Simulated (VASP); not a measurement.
# MgPd3 in VASP: reference runs

Aim: a first look at MgPd3 with PBE, on the cell as given.

All numbers are computed with VASP 6.6.1; they aren't measurements. Logs are shortened: lines on timing, memory, paths and dates and some standing lists are left out, and cuts for length are marked.

### 1 The undisturbed slab

The cell holds a slab with vacuum, 12 atoms: a = 3.976 Å, b = 3.976 Å, c = 24.670 Å, α = 90.00°, β = 90.00°, γ = 90.00°.

### 2 Single point, PBE (the (0 0 1) slab of MgPd3, cut from the database cell, not relaxed)

File INCAR:

```
PREC = Accurate
ENCUT = 520
EDIFF = 1E-7
ISMEAR = -1
SIGMA = 0.05
LREAL = F
LASPH = T
NELM = 100
ALGO = Normal
ISIF = 2
LWAVE = F
LCHARG = F
LDIPOL = T
IDIPOL = 3
DIPOL = 0.5 0.5 0.500
GGA = PE
NBANDS = 60
```

File KPOINTS:

```
regular mesh
0
Gamma
  7 7 1
```

File POSCAR:

```
MgPd3
1.0
    3.9762335000      0.0000000000      0.0000000000
    0.0000000000      3.9762335000      0.0000000000
    0.0000000000      0.0000000000     24.6703390000
Pd Mg
9 3
Direct
    0.5000000000      0.0000000000      0.3040087937
    0.0000000000      0.5000000000      0.3040087937
    0.0000000000      0.0000000000      0.3824052762
    0.0000000000      0.5000000000      0.4608017587
    0.5000000000      0.0000000000      0.4608017587
    0.5000000000      0.5000000000      0.5391982413
    0.5000000000      0.0000000000      0.6175947238
    0.0000000000      0.5000000000      0.6175947238
    0.0000000000      0.0000000000      0.6959912063
    0.5000000000      0.5000000000      0.3824052762
    0.0000000000      0.0000000000      0.5391982413
    0.5000000000      0.5000000000      0.6959912063
```

Potentials or basis: VASP PAW PBE potentials, release 64 (Pd, Mg).

The run is started by

```sh
> cat potpaw_PBE.64/Pd/POTCAR potpaw_PBE.64/Mg/POTCAR > POTCAR
> mpirun -np 1 vasp_std > vasp.out
```

OUTCAR:

```text
PREC = Accurate
   ENCUT = 520
   EDIFF = 1E-7
   ISMEAR = -1
   LREAL = F
   LASPH = T
   NELM = 100
   ISIF = 2
   GGA = PE

 ion  position               nearest neighbor table
   1  0.500  0.000  0.304-   3 2.77  10 2.77  10 2.77   3 2.77   2 2.81   2 2.81   2 2.81   2 2.81

   2  0.000  0.500  0.304-   3 2.77  10 2.77   3 2.77  10 2.77   1 2.81   1 2.81   1 2.81   1 2.81

   3  0.000  0.000  0.382-   1 2.77   2 2.77   2 2.77   1 2.77   4 2.77   4 2.77   5 2.77   5 2.77
                            10 2.81  10 2.81  10 2.81  10 2.81
   4  0.000  0.500  0.461-   3 2.77  10 2.77   3 2.77  10 2.77   6 2.77  11 2.77   6 2.77  11 2.77
                             5 2.81   5 2.81   5 2.81   5 2.81
   5  0.500  0.000  0.461-   3 2.77  10 2.77  10 2.77   3 2.77   6 2.77   6 2.77  11 2.77  11 2.77
                             4 2.81   4 2.81   4 2.81   4 2.81
   6  0.500  0.500  0.539-   7 2.77   8 2.77   7 2.77   8 2.77   5 2.77   4 2.77   4 2.77   5 2.77
                            11 2.81  11 2.81  11 2.81  11 2.81
   7  0.500  0.000  0.618-   9 2.77  12 2.77  12 2.77   9 2.77   6 2.77  11 2.77   6 2.77  11 2.77
                             8 2.81   8 2.81   8 2.81   8 2.81
   8  0.000  0.500  0.618-   9 2.77  12 2.77   9 2.77  12 2.77  11 2.77  11 2.77   6 2.77   6 2.77
                             7 2.81   7 2.81   7 2.81   7 2.81
   9  0.000  0.000  0.696-   7 2.77   8 2.77   8 2.77   7 2.77  12 2.81  12 2.81  12 2.81  12 2.81

  10  0.500  0.500  0.382-   1 2.77   2 2.77   1 2.77   2 2.77   4 2.77   5 2.77   5 2.77   4 2.77
                             3 2.81   3 2.81   3 2.81   3 2.81
  11  0.000  0.000  0.539-   7 2.77   8 2.77   8 2.77   7 2.77   4 2.77   4 2.77   5 2.77   5 2.77
                             6 2.81   6 2.81   6 2.81   6 2.81
  12  0.500  0.500  0.696-   7 2.77   8 2.77   7 2.77   8 2.77   9 2.81   9 2.81   9 2.81   9 2.81

  LATTYP: Found a simple tetragonal cell.
 ALAT       =     3.9762335000
 C/A-ratio  =     6.2044492608

  Lattice vectors:

 A1 = (   3.9762335000,   0.0000000000,   0.0000000000)
 A2 = (   0.0000000000,   3.9762335000,   0.0000000000)
 A3 = (   0.0000000000,   0.0000000000,  24.6703390000)

Analysis of symmetry for initial positions (statically):
=====================================================================
 Subroutine PRICEL returns:
 Original cell was already a primitive cell.

 Routine SETGRP: Setting up the symmetry group for a
 simple tetragonal supercell.

 Subroutine GETGRP returns: Found  8 space group operations
 (whereof  8 operations were pure point group operations)
 out of a pool of 16 trial point group operations.

The static configuration has the point symmetry C_4v.

Analysis of symmetry for dynamics (positions and initial velocities):
=====================================================================
 Subroutine PRICEL returns:
 Original cell was already a primitive cell.

 Routine SETGRP: Setting up the symmetry group for a
 simple tetragonal supercell.

 Subroutine GETGRP returns: Found  8 space group operations
 (whereof  8 operations were pure point group operations)
 out of a pool of 16 trial point group operations.

The dynamic configuration has the point symmetry C_4v.

 Subroutine INISYM returns: Found  8 space group operations
 (whereof  8 operations are pure point group operations),
 and found     1 'primitive' translations

----------------------------------------------------------------------------------------

                                     Primitive cell

  volume of cell :     390.0487

  direct lattice vectors                    reciprocal lattice vectors
     3.976233500  0.000000000  0.000000000     0.251494285  0.000000000  0.000000000
     0.000000000  3.976233500  0.000000000     0.000000000  0.251494285  0.000000000
     0.000000000  0.000000000 24.670339000     0.000000000  0.000000000  0.040534506

  length of vectors
     3.976233500  3.976233500 24.670339000     0.251494285  0.251494285  0.040534506

  position of ions in fractional coordinates (direct lattice)
     0.500000000  0.000000000  0.304008794
     0.000000000  0.500000000  0.304008794
     0.000000000  0.000000000  0.382405276
[... 39 lines left out ...]

  Length of vectors
     0.035927755  0.035927755  0.040534506

  Shift w.r.t. Gamma in fractional coordinates (k-lattice)
     0.000000000  0.000000000  0.000000000

 Subroutine IBZKPT returns following result:
 ===========================================

 Found     10 irreducible k-points:

 Following reciprocal coordinates:
            Coordinates               Weight
  0.000000  0.000000  0.000000      1.000000
  0.142857  0.000000  0.000000      4.000000
  0.285714  0.000000  0.000000      4.000000
  0.428571  0.000000  0.000000      4.000000
  0.142857  0.142857  0.000000      4.000000
  0.285714  0.142857  0.000000      8.000000
  0.428571  0.142857  0.000000      8.000000
  0.285714  0.285714  0.000000      4.000000
  0.428571  0.285714  0.000000      8.000000
  0.428571  0.428571  0.000000      4.000000
   k-points           NKPTS =     10   k-points in BZ     NKDIM =     10   number of bands    NBANDS=     60
   number of dos      NEDOS =    301   number of ions     NIONS =     12
   total plane-waves  NPLWV = 172800
   dimension x,y,z NGX =    30 NGY =   30 NGZ =  192
   dimension x,y,z NGXF=    60 NGYF=   60 NGZF=  384
   ions per type =               9   3
   NGX,Y,Z   is equivalent  to a cutoff of  12.54, 12.54, 12.94 a.u.
   NGXF,Y,Z  is equivalent  to a cutoff of  25.09, 25.09, 25.88 a.u.
 SYSTEM =  unknown system
   PREC   = accura    normal or accurate (medium, high low for compatibility)
   ISTART =      0    job   : 0-new  1-cont  2-samecut
   ICHARG =      2    charge: 1-file 2-atom 10-const
   ISPIN  =      1    spin polarized calculation?
   LNONCOLLINEAR =      F non collinear calculations
   LSORBIT =      F    spin-orbit coupling
   LASPH  =      T    aspherical Exc in radial PAW
   ENCUT  =  520.0 eV  38.22 Ry    6.18 a.u.   7.39  7.39 45.87*2*pi/ulx,y,z
   NELM   =    100;   NELMIN=  2; NELMDL= -5     # of ELM steps
   EDIFF  = 0.1E-06   stopping-criterion for ELM
   LREAL  =      F    real-space projection
   EDIFFG = 0.1E-05   stopping-criterion for IOM
   NSW    =      0    number of steps for IOM
   IBRION =     -1    ionic relax: 0-MD 1-quasi-New 2-CG
   NFREE  =      0    steps in history (QN), initial steepest desc. (CG)
   ISIF   =      2    stress and relaxation
   ISYM   =      2    0-nonsym 1-usesym 2-fastsym
   POTIM  = 0.5000    time-step for ionic-motion
   TEBEG  =    0.0;   TEEND  =   0.0 temperature during run
   PSTRESS=    0.0 pullay stress
   NELECT =      96.0000    total number of electrons
   NUPDOWN=      -1.0000    fix difference up-down
   EMIN   =  10.00;   EMAX   =-10.00  energy-range for DOS
   EFERMI =   0.00;   METHOD = LEGACY
   ISMEAR =    -1;   SIGMA  =   0.05  broadening in eV -4-tet -1-fermi 0-gaus
   EFERMI_NEDOS =   21; number of points for ismear=-14 and -15
   IALGO  =     38    algorithm
   IMIX   =      4    mixing-type and parameters
     AMIX     =   0.40;   BMIX     =  1.00
     AMIX_MAG =   1.60;   BMIX_MAG =  1.00
  volume/ion in A,a.u.               =      32.50       219.35
  Fermi-wavevector in a.u.,A,eV,Ry     =   1.025949  1.938762 14.321092  1.052571
  Thomas-Fermi vector in A             =   2.159816
   LORBIT       =      0    0 simple, 1 ext, 2 COOP (PROOUT), +10 PAW based schemes
   GGA     = PE    functional components
   LHFCALC =     F    Hartree Fock is set to
   AEXX    =    0.0000 exact exchange contribution
   IVDW    =     0    specifies the selected vdW correction
   LEPSILON=     F    determine dielectric tensor
   LRPA    =     F    only Hartree local field effects (RPA)
 non-spin polarized calculation
  energy-cutoff  :      520.00
  volume of cell :      390.05
 maximum number of plane-waves:     10611
 NGX is ok and might be reduce to    30
   NGX = 15   NGY = 15   NGZ = 91

 dipolmoment           0.000000      0.000000      0.133778 electrons x Angstroem

 number of electron      95.9999976 magnetization

 dipolmoment           0.000000      0.000000     -0.077455 electrons x Angstroem

 Free energy of the ion-electron system (eV)
  ---------------------------------------------------
  ext. energy  EPLUGINS =         0.00000000
  ---------------------------------------------------
  free energy    TOTEN  =       -54.40798701 eV

  energy without entropy =      -54.31126607  energy(sigma->0) =      -54.35962654

 E-fermi :   1.3533     XC(G=0):  -6.4757

 val. band max:        1.3418771024   @ k =   0.2857   0.1429   0.0000
 cond. band min:       1.3586944667   @ k =   0.1429   0.0000   0.0000
 fundamental gap:      0.0168173643
 Fermi energy:         1.3532909475

 k-point     1 :       0.0000    0.0000    0.0000
  band No.  band energies     occupation
      1      -5.5060      2.00000
      2      -4.7111      2.00000
      3      -3.7605      2.00000
      4      -3.4353      2.00000
      5      -3.2244      2.00000
      6      -3.0071      2.00000
[... 619 lines left out ...]
     59       5.0662      0.00000
     60       6.3091      0.00000

------------------------ aborting loop because EDIFF is reached ----------------------------------------

 vacuum level on the upper side and lower side of the slab       (xc-potential included)        -0.511         0.338

  FORCE on cell =-STRESS in cart. coord.  units (eV):
  Direction    XX          YY          ZZ          XY          YZ          ZX
  --------------------------------------------------------------------------------------
  -------------------------------------------------------------------------------------
  Total       -1.3636544     -1.3636544      2.1332686      0.0000000      0.0000000     -0.0000000
  in kB       -5.6013926     -5.6013926      8.7626859      0.0000000      0.0000000     -0.0000000
  external PRESSURE =      -0.8133665 kB  Pullay stress =       0.0000000 kB

 VOLUME and BASIS-vectors are now :
 -----------------------------------------------------------------------------
  energy-cutoff  :      520.00
  volume of cell :      390.05
      direct lattice vectors                 reciprocal lattice vectors
     3.976233500  0.000000000  0.000000000     0.251494285  0.000000000  0.000000000
     0.000000000  3.976233500  0.000000000     0.000000000  0.251494285  0.000000000
     0.000000000  0.000000000 24.670339000     0.000000000  0.000000000  0.040534506

 POSITION                                       TOTAL-FORCE (eV/Angst)
 -----------------------------------------------------------------------------------
      1.98812      0.00000      7.50000         0.000000      0.000000      0.029088
      0.00000      1.98812      7.50000        -0.000000     -0.000000      0.029088
      0.00000      0.00000      9.43407        -0.000000     -0.000000     -0.130437
      0.00000      1.98812     11.36814        -0.000000     -0.000000      0.055310
      1.98812      0.00000     11.36814        -0.000000     -0.000000      0.055310
      1.98812      1.98812     13.30220        -0.000000      0.000000     -0.099965
      1.98812      0.00000     15.23627        -0.000000     -0.000000      0.227970
      0.00000      1.98812     15.23627        -0.000000     -0.000000      0.227970
      0.00000      0.00000     17.17034        -0.000000     -0.000000     -0.063227
      1.98812      1.98812      9.43407        -0.000000     -0.000000     -0.382795
      0.00000      0.00000     13.30220        -0.000000     -0.000000      0.016638
      1.98812      1.98812     17.17034        -0.000000     -0.000000      0.035052
 -----------------------------------------------------------------------------------
    total drift:                                0.000000      0.000000      0.000551

  FREE ENERGIE OF THE ION-ELECTRON SYSTEM (eV)
  ---------------------------------------------------
  free  energy   TOTEN  =       -54.4079870137 eV

  energy  without entropy=      -54.3112660689  energy(sigma->0) =      -54.35962654

 vacuum level on the upper side and lower side of the slab         5.456         6.346
```

It took 6.2 min on 1 thread of Intel Xeon 6975P-C (Granite Rapids), shared host; peak memory 0.55 GiB.

What came out:

* Free energy: -54.4080 eV
* Largest force: 0.383 eV/Å
* Band gap on the k mesh: none (metal or under the smearing width)

Forces in eV/Å, atoms in the order of the input:
```
Pd   0.000  0.000  0.029
Pd   0.000  0.000  0.029
Pd   0.000  0.000 -0.130
Pd   0.000  0.000  0.055
Pd   0.000  0.000  0.055
Pd   0.000  0.000 -0.100
Pd   0.000  0.000  0.228
Pd   0.000  0.000  0.228
Pd   0.000  0.000 -0.063
Mg   0.000  0.000 -0.383
Mg   0.000  0.000  0.017
Mg   0.000  0.000  0.035
```

Levels at points of the mesh, in eV from the Fermi level:
```tsv
k point	band 44	band 45	band 46	band 47	band 48	band 49	band 50	band 51	band 52	band 53
(0.00, 0.00, 0.00)	-0.29	-0.29	-0.12	-0.11	0.20	0.22	0.61	1.28	2.47	2.99
```
